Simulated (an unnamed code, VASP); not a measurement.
# LiCl: VASP beside the unnamed code

One calculation is typed for both programs; each brings its own data sets. How far apart do they land? The structure shown is the end of the unnamed-code relaxation below.

Program: the unnamed code. Level of theory: plane waves, with VASP 6.6.1 beside it; HSE06. Results are calculated unless marked as measured.

## Step 1: Starting point

Symmetry: Fm-3m, No. 225, cubic system. Conventional cell: a = 5.115 Å, b = 5.115 Å, c = 5.115 Å, α = 90.00°, β = 90.00°, γ = 90.00°. Nearest to Li lie 6 Cl at 2.56 Å. Cl has 6 Li at 2.56 Å nearest. Farther neighbours and most contacts between anions are not listed.

## Step 2: unnamed code: relaxation, HSE06

The unnamed code runs on its default PAW (the set named soft_2) files.

This run makes the geometry at which the two programs are then compared.

input.yaml reads:

```yaml
crystal:
  lattice:
    - [0.0, 2.5715, 2.5715]
    - [2.5715, 0.0, 2.5715]
    - [2.5715, 2.5715, 0.0]
  atoms:
    - { symbol: Li, position: [0.0, 0.0, 0.0] }
    - { symbol: Cl, position: [0.5, 0.5, 0.5] }
kpoints:
  mp_grid: { grid: [6, 6, 6] }
hamiltonian:
  xc: hse06
scf:
  occupations: { method: gaussian, width: 0.02 }
output:
  forces: true
  stress: true
  eigenvalues: true
relax:
  adjacent_minimum: "off"
  f_tol: 0.005
  max_steps: 15
  cell: { stress_tol: 0.03 }
```

Run with:

```bash
$ dft run input.yaml --threads 4 --pin off --max-ram 8192MiB --backend cpu --events-out ev --progress --plain --runs-dir out
```

Numbers of over 12 decimals in the logs are rounded to 6 here.

Output:

```text
Engine: dft, aarch64-unknown-linux-gnu
Pseudopotentials: kind: paw
Pseudopotential: Li, paw, valence charge 3, recommended cutoff 420 eV (normal), Li.paw
Pseudopotential: Cl, paw, valence charge 7, recommended cutoff 420 eV (normal), Cl.paw
Functional definition: HSE06
  parameter a = 0.25
  parameter omega = 0.11/bohr
  exchange = pbe_x - a*pbe_x_sr(omega) + a*exact_x_sr(omega)
  correlation = pbe_c
Crystal: 2 atoms, lattice volume = 34.009 Å³
Basis set: ecut = 420 eV, 645 PW (Γ), exchange–correlation on 50×50×50 points (8 copies of the dense FFT grid, shifted against one another)
Bands: 9, of which v1, the nominal top of the filled ones, is band 5 counted from 1 (4 counted from 0)
Symmetry: 48 space group operations
Space group: Fm-3m (ITA 225), of the structure as read, at distance tolerance 3.2e-5 Å
k-points: 16 of 216
Non-local potential: Li, projectors of the file, l = 0: 3, l = 1: 2, l = 2: 1
Non-local potential: Cl, projectors of the file, l = 0: 2, l = 1: 2, l = 2: 2
PAW form: soft (Blöchl's): semilocal exchange-correlation on the pseudo side does not see the compensation charge
PAW frozen core: Cl, regenerated for the run's functional, and the local potential with it (the file was generated under x = pbe(κ = 0.804, μ = 0.219515), c = pbe(β = 0.066725))
PAW one-centre angular grid: Li, 110 points (default); XC on 96 Gauss nodes
PAW one-centre angular grid: Cl, 110 points (default); XC on 64 Gauss nodes
Initial density: superposition of atomic densities (neutral atoms: chi_scale 0, normalization atom), corrected by the library's trained network
Initial wavefunctions: pseudopotential atomic-orbital guess
Functional: x = pbe(κ = 0.804, μ = 0.219515), c = pbe(β = 0.066725), warm-up for x = pbe(κ = 0.804, μ = 0.219515) + 0.25 (exact − pbe) at short range (hse, ω = 0.207870 Å⁻¹), c = pbe(β = 0.066725); HSE06 as pw.x's `hse` composes it (authors' and Libxc's form: `xc: wpbeh`)
SCF iter   1: F=—  HF=-1287.832413 eV  |F-HF|=—  |Δ(HF+E_count)|=         —  Δρ=6.24e-4  dr2=1.75e-4  ethr=1.77e-3  ⟨swp⟩=2.0  Hψ=1023  notcnv=0
preconditioner: auto → none  [insulator: Δε(μ)=6.280 eV  Ē_g=14.072 eV  σ=0.020 eV  W_gap=1.00  n_scr=8 (ndim 8)  ℏωp=18.0 eV  f_vac=0.000  D(μ)=0.00/eV (n_scr^D=0)]
iter 2 solved again at ethr=3.05e-8 eV; its pass at ethr=1.75e-6 eV (dr2=3.05e-6 eV) is discarded
SCF iter   2: F=-1287.832253 eV  HF=-1287.832271 eV  |F-HF|=1.79e-5  |Δ(HF+E_count)|=   1.42e-4  Δρ=9.76e-5  dr2=3.04e-6  ethr=3.05e-8  ⟨swp⟩=2.2  Hψ=603  notcnv=0
SCF 1 stopped early in 2 iterations: F = -1287.832253 eV  dr2 = 3.04e-6
  greatest PAW one-centre occupation: 1.000 electrons in one spin orbital (limit 2), on the Li atom at site 0 (counted from 0), in its partial waves of l = 0
Initial density: handed on by an earlier stage of this run
Initial wavefunctions: those handed on with the density
Functional: x = pbe(κ = 0.804, μ = 0.219515) + 0.25 (exact − pbe) at short range (hse, ω = 0.207870 Å⁻¹), c = pbe(β = 0.066725); HSE06 as pw.x's `hse` composes it (authors' and Libxc's form: `xc: wpbeh`)
Exchange kernel: α = 0.2500, screened, ω = 0.2079 Å⁻¹, Wigner–Seitz truncation, v(0) = 1045.8599 eV·Å³, q-mesh 6×6×6, nearest image of the exchange supercell L = 21.82 Å, pair-density grid 15×15×15, without the augmentation charges, whose exchange is taken in its separable form by FFT convolution over the k-point mesh (sized by the pseudopotential files, 20×20×20 at the most), smooth part of the exact exchange by density-matrix convolution
Frozen-core exchange: fock
SCF iter   1: F=—  HF=-1288.688109 eV  |F-HF|=—  |Δ(HF+E_count)|=         —  Δρ=3.01e-3  dr2=1.78e-3  ethr=3.04e-7  ⟨swp⟩=7.1  Hψ=741  notcnv=0
preconditioner: auto → none  [insulator: Δε(μ)=7.648 eV  Ē_g=15.984 eV  σ=0.020 eV  W_gap=1.00  n_scr=8 (ndim 8)  ℏωp=18.0 eV  f_vac=0.000  D(μ)=0.00/eV (n_scr^D=0)]
SCF iter   2: F=—  HF=-1288.687609 eV  |F-HF|=—  |Δ(HF+E_count)|=   5.00e-4  Δρ=1.40e-3  dr2=5.13e-4  ethr=3.04e-7  ⟨swp⟩=4.0  Hψ=320  notcnv=0
SCF iter   3: F=—  HF=-1288.687494 eV  |F-HF|=—  |Δ(HF+E_count)|=   1.15e-4  Δρ=3.68e-5  dr2=1.14e-4  ethr=3.04e-7  ⟨swp⟩=3.0  Hψ=348  notcnv=0
SCF iter   4: F=—  HF=-1288.688670 eV  |F-HF|=—  |Δ(HF+E_count)|=   1.18e-3  Δρ=2.16e-4  dr2=1.45e-5  ethr=6.67e-9  ⟨swp⟩=4.4  Hψ=402  notcnv=0
SCF iter   5: F=-1288.688666 eV  HF=-1288.688667 eV  |F-HF|=1.19e-6  |Δ(HF+E_count)|=   2.16e-6  Δρ=3.55e-5  dr2=9.88e-7  ethr=6.67e-9  ⟨swp⟩=4.0  Hψ=323  notcnv=0
SCF 2 stopped early in 5 iterations: F = -1288.688666 eV  dr2 = 9.88e-7
  greatest PAW one-centre occupation: 0.999 electrons in one spin orbital (limit 2), on the Li atom at site 0 (counted from 0), in its partial waves of l = 0
hybrid outer 1: dexx = +1.225e-3 eV, tail = 4.28e-6 eV
[...]
Frozen-core exchange: fock
SCF iter   1: F=—  HF=-1288.689592 eV  |F-HF|=—  |Δ(HF+E_count)|=         —  Δρ=7.19e-6  dr2=1.11e-8  ethr=4.75e-8  ⟨swp⟩=4.2  Hψ=420  notcnv=0
preconditioner: auto → none  [insulator: Δε(μ)=7.776 eV  Ē_g=16.076 eV  σ=0.020 eV  W_gap=1.00  n_scr=8 (ndim 8)  ℏωp=18.2 eV  f_vac=0.000  D(μ)=0.00/eV (n_scr^D=0)]
SCF iter   2: F=—  HF=-1288.689592 eV  |F-HF|=—  |Δ(HF+E_count)|=   3.95e-9  Δρ=2.90e-6  dr2=1.53e-9  ethr=1.06e-10  ⟨swp⟩=3.1  Hψ=291  notcnv=0
[...]
Exchange kernel: α = 0.2500, screened, ω = 0.2079 Å⁻¹, Wigner–Seitz truncation, v(0) = 1045.7863 eV·Å³, q-mesh 6×6×6, nearest image of the exchange supercell L = 21.70 Å, pair-density grid 15×15×15, without the augmentation charges, whose exchange is taken in its separable form by FFT convolution over the k-point mesh (sized by the pseudopotential files, 20×20×20 at the most), smooth part of the exact exchange by density-matrix convolution
Frozen-core exchange: fock
iter 1 solved again at ethr=6.09e-12 eV; its pass at ethr=1.00e-1 eV (dr2=6.09e-10 eV) is discarded
SCF iter   1: F=—  HF=-1288.689581 eV  |F-HF|=—  |Δ(HF+E_count)|=         —  Δρ=4.29e-6  dr2=7.79e-10  ethr=6.09e-12  ⟨swp⟩=15.2  Hψ=1382  notcnv=2
preconditioner: auto → none  [insulator: Δε(μ)=8.254 eV  Ē_g=16.459 eV  σ=0.020 eV  W_gap=1.00  n_scr=8 (ndim 8)  ℏωp=18.2 eV  f_vac=0.000  D(μ)=0.00/eV (n_scr^D=0)]
SCF iter   2: F=—  HF=-1288.689581 eV  |F-HF|=—  |Δ(HF+E_count)|=  2.42e-10  Δρ=2.16e-6  dr2=2.62e-10  ethr=6.09e-12  ⟨swp⟩=3.3  Hψ=245  notcnv=0
iter 3 solved again at ethr=1.00e-12 eV; its pass at ethr=1.91e-12 eV (dr2=2.41e-12 eV) is discarded
SCF iter   3: F=—  HF=-1288.689581 eV  |F-HF|=—  |Δ(HF+E_count)|=  2.81e-10  Δρ=1.96e-7  dr2=2.09e-10  ethr=1.00e-12  ⟨swp⟩=2.0  Hψ=495  notcnv=0
SCF iter   4: F=—  HF=-1288.689581 eV  |F-HF|=—  |Δ(HF+E_count)|=   1.55e-8  Δρ=6.12e-7  dr2=3.78e-11  ethr=1.00e-12  ⟨swp⟩=5.4  Hψ=482  notcnv=0
SCF iter   5: F=-1288.689581 eV  HF=-1288.689581 eV  |F-HF|=1.07e-11  |Δ(HF+E_count)|=  2.07e-10  Δρ=1.10e-7  dr2=3.12e-12  ethr=1.00e-12  ⟨swp⟩=3.5  Hψ=248  notcnv=0
SCF 11 converged in 5 iterations: F = -1288.689581 eV  dr2 = 3.12e-12
hybrid outer 1: dexx = +1.667e-8 eV, tail = 4.87e-11 eV
Exchange kernel: α = 0.2500, screened, ω = 0.2079 Å⁻¹, Wigner–Seitz truncation, v(0) = 1045.7863 eV·Å³, q-mesh 6×6×6, nearest image of the exchange supercell L = 21.70 Å, pair-density grid 15×15×15, without the augmentation charges, whose exchange is taken in its separable form by FFT convolution over the k-point mesh (sized by the pseudopotential files, 20×20×20 at the most), smooth part of the exact exchange by density-matrix convolution
Frozen-core exchange: fock
SCF iter   1: F=—  HF=-1288.689581 eV  |F-HF|=—  |Δ(HF+E_count)|=         —  Δρ=1.52e-7  dr2=4.85e-12  ethr=2.43e-12  ⟨swp⟩=11.4  Hψ=730  notcnv=0
SCF iter   2: F=-1288.689581 eV  HF=-1288.689581 eV  |F-HF|=0.00e0  |Δ(HF+E_count)|=  3.18e-12  Δρ=2.69e-8  dr2=1.07e-13  ethr=1.00e-12  ⟨swp⟩=2.0  Hψ=224  notcnv=0
SCF 12 converged in 2 iterations: F = -1288.689581 eV  dr2 = 1.07e-13
  Residual-converged pass: ⟨swp⟩=3.4  Hψ=310  notcnv=0  max |occ|·‖R‖ = 9.9e-9 eV (tolerance 1.0e-8 eV)  dr2=1.26e-13  dr2_onsite=1.43e-14  max |Δocc| = 0.0e0
hybrid outer 2: dexx = +7.816e-13 eV, tail = 2.47e-13 eV, Δε = 2.39e-6 eV (about 1.96e-7 eV left of the loop's levels)
relax step   4: F+E_penalty+E_count = -1288.68958087 eV  Δ(F+E_penalty+E_count) = +1.094e-5 eV  max|allowed force component| = 9.368e-31 eV/Å  Δτ_max = 0.0000 Å  P = +0.005 GPa  Ω = 33.460 Å³  stress off target by 5.22e-3 GPa  SCF on the basis re-selected at this cell (its energy is not comparable with the rows above)  (7 SCF iters)
basis re-selected at this cell: Δ(F+E_penalty+E_count) = +1.094e-5 eV, ΔP = +0.001 GPa vs the last step (what re-selecting the basis moved, of the pressure what is left beyond the Pulay correction that the steps carried, after the strain that the cell walked since its last selection, with what the two solves' SCF thresholds leave and, on support functions, any second-order correction that the steps lacked; it is no m [...]
hybrid SCF converged: 2 outer / 7 inner (+0 warm-up), last move |dexx| = 7.82e-13 eV, tail = 2.47e-13 eV
Stability not checked: this state was not tested for a lower state beside it, because the functional holds exact exchange (a hybrid, or Hartree-Fock), whose exchange loop this test does not read (fock_operator; see scf.lower_state_search)
Free energy (F): -1288.689581 eV
Frozen-core exchange: fock
Harris-Foulkes:  -1288.689581 eV  (|F-HF|=0.00e0)
Internal energy: -1288.689581 eV  (E = F + TS)
E sigma→0 (E₀):  -1288.689581 eV
Fermi energy:    4.706622 eV
--- Per-component energies (eV) ---
  E_band       = -120.728209
  E_kinetic    = 183.811199
  E_local      = -323.027863  (includes V_loc(G=0)·N_el)
  E_nonlocal   = -4.900385
  E_hartree    = 94.230573
  E_xc         = -95.567265
  E_vxc        = -109.502877  (∫ρ·V_xc dr)
  E_exx        = -26.853603  (= α·E_x^exact, valence–valence)
  E_paw        = -677.556581  (= ΣΔE_a)
  E_vpaw       = -1.862314  (= ΣTr[D̂ρ^β])
  E_aug_tail   = 0.000094  (compensation charges beyond the density's cutoff)
  E_ewald      = -438.714599
  E_core_change = -0.111150  (= ΣΔE_core)
  E_smearing   = -0.000000  (= −TS)
  E_closure    = 0.000000  (closes the sum)
  Σ components = -1288.689581   (vs F -1288.689581, Δ=2.27e-13)
--- Forces (eV/Å), atoms counted from 1 ---
  atom   1  Li    -0.00000000     0.00000000     0.00000000
  atom   2  Cl     0.00000000     0.00000000    -0.00000000
  max |Σ_I F_I| component: 9.37e-31 eV/Å
--- Stress (GPa, compression-positive) ---
        0.005218      -0.000000      -0.000000
        0.000000       0.005218      -0.000000
       -0.000000      -0.000000       0.005218
  P = ⅓ Tr σ = 0.0052 GPa (0.052 kbar)
--- Band table (eV; the first three rows and the last of 16) ---
  k-point 0: bands = ["-45.4312", "-13.8714", "0.8186", "0.8186", "0.8186", "8.5946", "14.1935", "14.1935", "14.1935"]
  k-point 1: bands = ["-45.4304", "-13.7261", "-0.1059", "0.7415", "0.7415", "9.3048", "13.1986", "13.8345", "13.8345"]
  k-point 2: bands = ["-45.4288", "-13.4098", "-1.6053", "0.5983", "0.5983", "9.2845", "12.3472", "12.3472", "14.1945"]
  k-point 15: bands = ["-45.4267", "-12.9712", "-1.9316", "-0.9780", "-0.3506", "11.0053", "11.6145", "13.7730", "13.8843"]
--- Relaxed structure (3 steps of the walk, 3 accepted, 1 SCFs on fresh bases) ---
  F+E_penalty+E_count = -1288.68958087 eV   max|allowed force component| = 9.368e-31 eV/Å   (the final SCF, on the basis selected at the relaxed cell)
  cell:  # Å, volume = 33.4604 Å³
    - [0, 2.557606, 2.557606]
    - [2.557606, 0, 2.557606]
    - [2.557606, 2.557606, 0]
  atoms:
    - { symbol: Li, position: [0, 0, 0] }
    - { symbol: Cl, position: [0.5, 0.5, 0.5] }
```

Wall time 17 s (4 threads of Arm Neoverse V1, shared host); peak memory 0.81 GiB.

(Continued in part 2 of 2.)

[Lines on the potential files, build, host, timing and source positions are cut from VASP's logs without a mark.]

[Logs are printed without paths, hosts, clocks, repeated set-up lines and the standing remarks that a program may print on its own settings, such as how far it seeks lower states.]

[Hosts, paths, dates, database ids (printed as entryN), source tags and the programs' standing remarks are cut or masked in the printed files.]

[VASP runs that did not converge can be left out without a line of their own.]
